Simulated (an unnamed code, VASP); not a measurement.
# Cross-check of TaSeS between VASP and the unnamed code

One calculation is typed for both programs; each brings its own data sets. How far apart do they land? Of the first pair: The structure shown is the start of the unnamed-code relaxation below; VASP solves that cell, so the two are compared at the walk's first step.

Main program and level: unnamed code; plane waves, with VASP 6.6.1 beside it; RPBE.

### 1. Starting point

The cell holds 3 atoms: 1 Ta, 1 Se and 1 S. Its edges and angles: a = 3.484 Å, b = 3.484 Å, c = 30.347 Å, α = 90.0°, β = 90.0°, γ = 60.0°. Vacuum lies along c. The height across the vacuum is the one that the program set for its solve, not the one typed.

### 2. The unnamed code: relaxation, RPBE

The unnamed code runs on its default PAW (the set named soft_2) files.

The two programs are compared at the cell with which this relaxation starts, whose forces are those of its first step.

input.yaml

```yaml
crystal:
  lattice:
    - [3.4838568793, 0.0, 0.0]
    - [1.7419284396, 3.0171085606, 0.0]
    - [0.0, 0.0, 19.22878453]
  atoms:
    - { symbol: Ta, position: [0.0, 0.0, 0.49443379] }
    - { symbol: Se, position: [0.3333333333, 0.3333333333, 0.58512253] }
    - { symbol: S, position: [0.3333333333, 0.3333333333, 0.41487747] }
  periodic: [true, true, false]
kpoints:
  mp_grid: { grid: [7, 7, 1] }
scf:
  occupations: { method: fermi_dirac, width: 0.05 }
hamiltonian:
  xc: rpbe
output:
  forces: true
  stress: true
relax:
  f_tol: 0.02
  max_steps: 50
  cell: {}
```

Launch:

```bash
$ dft run input.yaml --threads 1 --pin off --max-ram 4096MiB --backend cpu --events-out ev --progress --plain --runs-dir out
```

Numbers of over 12 decimals in the logs are rounded to 6 here.

Log:

```text
Warning: crystal.periodic: the lattice vector that does not repeat stood 0.000° off the slab's normal, 19.229 Å along it as the deck builds it. The run solves the slab on a vector along the normal, 30.347 Å long, with every atom where it was (on the deck's vector they left 15.96 Å outside them, and the widest stretch free of ions among them is 1.74 Å). A fractional position that the run reports is one of the run's ce [...]
crystal.periodic: the lattice vector that does not repeat stood 0.000° off the slab's normal, 19.229 Å along it as the deck builds it. The run solves the slab on a vector along the normal, 30.347 Å long, with every atom where it was (on the deck's vector they left 15.96 Å outside them, and the widest stretch free of ions among them is 1.74 Å). A fractional position that the run reports is one of the run's cell, which [...]
Engine: dft, aarch64-unknown-linux-gnu
Pseudopotentials: kind: paw
Pseudopotential: Ta, paw, valence charge 13, recommended cutoff 420 eV (normal), Ta.paw
Pseudopotential: Se, paw, valence charge 16, recommended cutoff 420 eV (normal), Se.paw
Pseudopotential: S, paw, valence charge 6, recommended cutoff 420 eV (normal), S.paw
Functional definition: RPBE
  parameter kappa = 0.804
  parameter beta = 0.066725
  exchange = rpbe_x(kappa = kappa, mu = beta*pi^2/3)
  correlation = pbe_c(beta = beta)
Crystal: 3 atoms, lattice volume = 318.985 Å³
Basis set: ecut = 420 eV, 6215 PW (Γ), exchange–correlation on 48×48×432 points (8 copies of the dense FFT grid, shifted against one another)
Bands: 22, of which v1, the nominal top of the filled ones, is band 18 counted from 1 (17 counted from 0)
Symmetry: 6 space group operations
Space group: P3m1 (ITA 156), of the structure as read, at distance tolerance 6.8e-5 Å
k-points: 8 of 49 (time reversal used)
Non-local potential: Ta, projectors of the file, l = 0: 3, l = 1: 2, l = 2: 2, l = 3: 1
Non-local potential: Se, projectors of the file, l = 0: 2, l = 1: 2, l = 2: 3, l = 3: 1
Non-local potential: S, projectors of the file, l = 0: 2, l = 1: 2, l = 2: 2
PAW form: soft (Blöchl's): semilocal exchange-correlation on the pseudo side does not see the compensation charge
PAW frozen core: Ta, regenerated for the run's functional, and the local potential with it (the file was generated under x = pbe(κ = 0.804, μ = 0.219515), c = pbe(β = 0.066725))
PAW frozen core: Se, regenerated for the run's functional, and the local potential with it (the file was generated under x = pbe(κ = 0.804, μ = 0.219515), c = pbe(β = 0.066725))
PAW frozen core: S, regenerated for the run's functional, and the local potential with it (the file was generated under x = pbe(κ = 0.804, μ = 0.219515), c = pbe(β = 0.066725))
PAW one-centre angular grid: Ta, 590 points (default); XC on 64 Gauss nodes
[...]
SCF iter   2: F=—  HF=-16328.301745 eV  |F-HF|=—  |Δ(HF+E_count)|=   3.98e-3  Δρ=8.84e-4  dr2=8.13e-3  ethr=8.22e-5  ⟨swp⟩=2.1  Hψ=265  notcnv=0
SCF iter   3: F=—  HF=-16328.301282 eV  |F-HF|=—  |Δ(HF+E_count)|=   4.63e-4  Δρ=2.47e-4  dr2=8.77e-4  ethr=2.32e-5  ⟨swp⟩=2.1  Hψ=270  notcnv=0
SCF iter   4: F=—  HF=-16328.301302 eV  |F-HF|=—  |Δ(HF+E_count)|=   1.99e-5  Δρ=1.22e-4  dr2=6.07e-5  ethr=2.51e-6  ⟨swp⟩=2.1  Hψ=293  notcnv=0
SCF iter   5: F=—  HF=-16328.301315 eV  |F-HF|=—  |Δ(HF+E_count)|=   1.35e-5  Δρ=5.90e-5  dr2=1.35e-5  ethr=1.73e-7  ⟨swp⟩=3.0  Hψ=356  notcnv=0
SCF iter   6: F=—  HF=-16328.301304 eV  |F-HF|=—  |Δ(HF+E_count)|=   1.08e-5  Δρ=1.99e-5  dr2=1.19e-6  ethr=3.85e-8  ⟨swp⟩=3.0  Hψ=360  notcnv=0
SCF iter   7: F=—  HF=-16328.301383 eV  |F-HF|=—  |Δ(HF+E_count)|=   7.82e-5  Δρ=5.08e-6  dr2=6.50e-8  ethr=3.39e-9  ⟨swp⟩=3.0  Hψ=371  notcnv=0
SCF iter   8: F=—  HF=-16328.301383 eV  |F-HF|=—  |Δ(HF+E_count)|=   1.99e-7  Δρ=1.53e-6  dr2=1.23e-8  ethr=1.86e-10  ⟨swp⟩=4.5  Hψ=441  notcnv=0
SCF iter   9: F=—  HF=-16328.301383 eV  |F-HF|=—  |Δ(HF+E_count)|=   2.21e-8  Δρ=4.02e-7  dr2=4.88e-10  ethr=3.52e-11  ⟨swp⟩=3.6  Hψ=384  notcnv=0
SCF iter  10: F=—  HF=-16328.301383 eV  |F-HF|=—  |Δ(HF+E_count)|=   5.46e-9  Δρ=1.37e-7  dr2=6.50e-11  ethr=1.39e-12  ⟨swp⟩=3.0  Hψ=375  notcnv=0
SCF iter  11: F=-16328.301383 eV  HF=-16328.301383 eV  |F-HF|=8.69e-10  |Δ(HF+E_count)|=   1.20e-9  Δρ=5.68e-8  dr2=1.01e-11  ethr=1.00e-12  ⟨swp⟩=10.5  Hψ=1124  notcnv=0
SCF 3 converged in 11 iterations: F = -16328.301383 eV  dr2 = 1.01e-11
relax step   3: F+E_penalty+E_count = -16328.30138285 eV  Δ(F+E_penalty+E_count) = -2.983e-2 eV  max|allowed force component| = 1.094e-1 eV/Å  Δτ_max = 0.0173 Å  P = -1.053 N/m  Ω = 313.775 Å³  energy of the carried Pulay correction = +1.518e-4 eV  fix = [c, alpha, beta]  reactions: c -0.000 N/m  (11 SCF iters, accepted)
[...]
relax step   4: F+E_penalty+E_count = -16328.30517606 eV  Δ(F+E_penalty+E_count) = -3.793e-3 eV  max|allowed force component| = 6.103e-2 eV/Å  Δτ_max = 0.0078 Å  P = +0.296 N/m  Ω = 307.878 Å³  energy of the carried Pulay correction = +3.267e-4 eV  fix = [c, alpha, beta]  reactions: c +0.000 N/m  (6 SCF iters, dr2 threshold 3.00e-7 eV, accepted)
[...]
relax step   5: F+E_penalty+E_count = -16328.30600263 eV  Δ(F+E_penalty+E_count) = -8.266e-4 eV  max|allowed force component| = 1.137e-2 eV/Å  Δτ_max = 0.0073 Å  P = +0.034 N/m  Ω = 309.526 Å³  energy of the carried Pulay correction = +2.775e-4 eV  fix = [c, alpha, beta]  reactions: c +0.000 N/m  (5 SCF iters, dr2 threshold 2.33e-7 eV, accepted)
[...]
relax step   6: F+E_penalty+E_count = -16328.30574187 eV  Δ(F+E_penalty+E_count) = +2.608e-4 eV  max|allowed force component| = 1.149e-2 eV/Å  Δτ_max = 0.0000 Å  P = +0.032 N/m  Ω = 309.526 Å³  fix = [c, alpha, beta]  reactions: c +0.000 N/m  stress off target by 3.17e-2 N/m on what of the cell is left free  SCF on the basis re-selected at this cell (its energy is not comparable with the rows above)  (6 SCF iters)
basis re-selected at this cell: Δ(F+E_penalty+E_count) = +2.608e-4 eV, ΔP = -0.002 N/m vs the last step (what re-selecting the basis moved, of the pressure what is left beyond the Pulay correction that the steps carried, after the strain that the cell walked since its last selection, with what the two solves' SCF thresholds leave and, on support functions, any second-order correction that the steps lacked; it is no m [...]
SCF converged after 6 iterations
Free energy (F): -16328.305742 eV
Harris-Foulkes:  -16328.305742 eV  (|F-HF|=5.89e-10)
Internal energy: -16328.287114 eV  (E = F + TS)
E sigma→0 (E₀):  -16328.296428 eV
Entropy (-TS):   -0.018628 eV (-6.209 meV/atom)
Fermi energy:    -5.498004 eV
--- Per-component energies (eV) ---
  E_band       = -1094.829323
  E_kinetic    = 589.666542
  E_local      = -69283.808249  (includes V_loc(G=0)·N_el)
  E_nonlocal   = -556.447481
  E_hartree    = 34220.171226
  E_xc         = -420.276922
  E_vxc        = -389.053312  (∫ρ·V_xc dr)
  E_paw        = -10928.811770  (= ΣΔE_a)
  E_vpaw       = 104.471087  (= ΣTr[D̂ρ^β])
  E_aug_tail   = -0.000417  (compensation charges beyond the density's cutoff)
  E_ewald      = 30051.558951
  E_core_change = -0.338994  (= ΣΔE_core)
  E_smearing   = -0.018628  (= −TS)
  E_closure    = 0.000000  (closes the sum)
  Σ components = -16328.305742   (vs F -16328.305742, Δ=0.00e0)
--- Forces (eV/Å), atoms counted from 1 ---
  atom   1  Ta    -0.00000000     0.00000000    -0.00012572
  atom   2  Se     0.00000000    -0.00000000     0.01149313
  atom   3  S      0.00000000    -0.00000000    -0.01136773
  max |Σ_I F_I| component: 3.14e-7 eV/Å
--- 2D stress c σ (N/m, compression-positive) ---
        0.031678      -0.000000       0.000000
       -0.000000       0.031678      -0.000000
        0.000000      -0.000000       0.000000
  P = ½ c Tr σ = 0.0317 N/m
--- Relaxed structure (5 steps of the walk, 4 accepted, 1 SCFs on fresh bases) ---
  F+E_penalty+E_count = -16328.30574187 eV   max|allowed force component| = 1.149e-2 eV/Å   (the final SCF, on the basis selected at the relaxed cell)
  cell:  # Å, volume = 309.5257 Å³
    - [3.431813, 2.843631736850873e-11, 0]
    - [1.715907, 2.972037, 0]
    - [0, 0, 30.347211]
  atoms:
    - { symbol: Ta, position: [-1.2380800421009643e-17, -1.2315655467353487e-17, 0.313232] }
    - { symbol: Se, position: [0.333333, 0.333333, 0.370236] }
    - { symbol: S, position: [0.333333, 0.333333, 0.263444] }
```

Elapsed: 28 s, on 1 thread of Arm Neoverse V2, shared host; peak memory 0.46 GiB.

### 3. VASP: single point, RPBE, start cell, pair 1

The same cell, functional, mesh and smearing now go to VASP, with its own data sets.

Lines of VASP's logs that name or quote its potential files are left out.

INCAR

```
SYSTEM = TaSeS
PREC = Accurate
ENCUT = 400
EDIFF = 1E-06
NELM = 120
ISMEAR = -1
SIGMA = 0.05
LREAL = .FALSE.
ALGO = Normal
GGA = RP
NBANDS = 17
LASPH = .TRUE.
LORBIT = 11
LWAVE = .FALSE.
LCHARG = .FALSE.
ISIF = 2
LDIPOL = .TRUE.
IDIPOL = 3
DIPOL = 0.5 0.5 0.316
LVHAR = .TRUE.
GGA_COMPAT = .FALSE.
NELMDL = -8
```

POSCAR

```
TaSeS
1.0
    3.4838570000      0.0000000000      0.0000000000
    1.7419280000      3.0171090000      0.0000000000
    0.0000000000      0.0000000000     30.3472110000
Ta Se S
1 1 1
Direct
    0.0000000000      0.0000000000      0.3132861534
    0.3333332377      0.3333333333      0.3707488968
    0.3333332377      0.3333333333      0.2628771718
```

KPOINTS

```
Automatic mesh
0
Gamma
7 7 1
0 0 0
```

The projector-augmented-wave data sets are Ta_pv, Se and S (PBE family, release 64).

Launch:

```bash
$ mpirun -np 1 vasp_std
```

Log:

```text
[banner, memory and clock lines left out]
running    1 mpi-ranks, on    1 nodes
 distrk:  each k-point on    1 cores,    1 groups
 distr:  one band on    1 cores,    1 groups

 POSCAR found type information on POSCAR TaSeS
 POSCAR found :  3 types and       3 ions
|                                                                             |
|               ----> ADVICE to this user running VASP <----                  |
|                                                                             |
|     You enforced a specific xc type in the INCAR file but a different       |
|     [... a line on the potential file left out ...]
|     I HOPE YOU KNOW WHAT YOU ARE DOING!                                     |
|                                                                             |

 LDA part: xc-table for (Slater+PW92), standard interpolation
 POSCAR, INCAR and KPOINTS ok, starting setup
 FFT: planning ... GRIDC
 FFT: planning ... GRID_SOFT
 FFT: planning ... GRID
 WAVECAR not read
 entering main loop
       N       E                     dE             d eps       ncg     rms          rms(c)
DAV:   1     0.117106512769E+03    0.11711E+03   -0.87031E+03   344   0.769E+02
DAV:   2    -0.987238256782E+01   -0.12698E+03   -0.12481E+03   375   0.173E+02
DAV:   3    -0.225015975366E+02   -0.12629E+02   -0.12560E+02   398   0.563E+01
DAV:   4    -0.226828627446E+02   -0.18127E+00   -0.18089E+00   405   0.798E+00
DAV:   5    -0.226871975968E+02   -0.43349E-02   -0.43314E-02   383   0.113E+00
DAV:   6    -0.226873826927E+02   -0.18510E-03   -0.18504E-03   397   0.231E-01
DAV:   7    -0.226873925092E+02   -0.98165E-05   -0.98163E-05   391   0.516E-02
DAV:   8    -0.226873929381E+02   -0.42886E-06   -0.42911E-06   372   0.101E-02    0.151E+01
DAV:   9    -0.212614294571E+02    0.14260E+01   -0.77507E+00   308   0.157E+01    0.766E+00
DAV:  10    -0.211672976056E+02    0.94132E-01   -0.13469E+00   313   0.581E+00    0.302E+00
DAV:  11    -0.211339985338E+02    0.33299E-01   -0.29155E-01   341   0.321E+00    0.922E-01
DAV:  12    -0.211314448908E+02    0.25536E-02   -0.14765E-02   350   0.823E-01    0.333E-01
DAV:  13    -0.211295928504E+02    0.18520E-02   -0.47252E-03   382   0.422E-01    0.123E-01
DAV:  14    -0.211289589999E+02    0.63385E-03   -0.56432E-04   374   0.144E-01    0.650E-02
[...]
DAV:  20    -0.211290366034E+02   -0.98798E-04   -0.68040E-06   348   0.952E-03    0.358E-03
DAV:  21    -0.211290434523E+02   -0.68489E-05   -0.18583E-07   303   0.210E-03    0.204E-03
DAV:  22    -0.211290711348E+02   -0.27683E-04   -0.14000E-06   246   0.388E-03    0.156E-03
DAV:  23    -0.211290735901E+02   -0.24553E-05   -0.92423E-08   293   0.130E-03    0.529E-04
DAV:  24    -0.211290791716E+02   -0.55815E-05   -0.21120E-07   213   0.141E-03    0.380E-04
DAV:  25    -0.211290806501E+02   -0.14785E-05   -0.26190E-08   212   0.589E-04    0.193E-04
DAV:  26    -0.211290817701E+02   -0.11200E-05   -0.18776E-08   195   0.359E-04    0.855E-05
DAV:  27    -0.211290825916E+02   -0.82149E-06   -0.13573E-08   207   0.306E-04
   1 F= -.21129083E+02 E0= -.21119018E+02  d E =-.201294E-01
```

Hardware: 1 MPI rank of Intel Xeon 6975P-C (Granite Rapids), shared host.

[end of part 1 of 2]

[Lines on the potential files, build, host, timing and source positions are cut from VASP's logs without a mark.]

[Logs are printed without paths, hosts, clocks, repeated set-up lines and the standing remarks that a program may print on its own settings, such as how far it seeks lower states.]

[Hosts, paths, dates, database ids (printed as entryN), source tags and the programs' standing remarks are cut or masked in the printed files.]

[VASP runs that did not converge can be left out without a line of their own.]
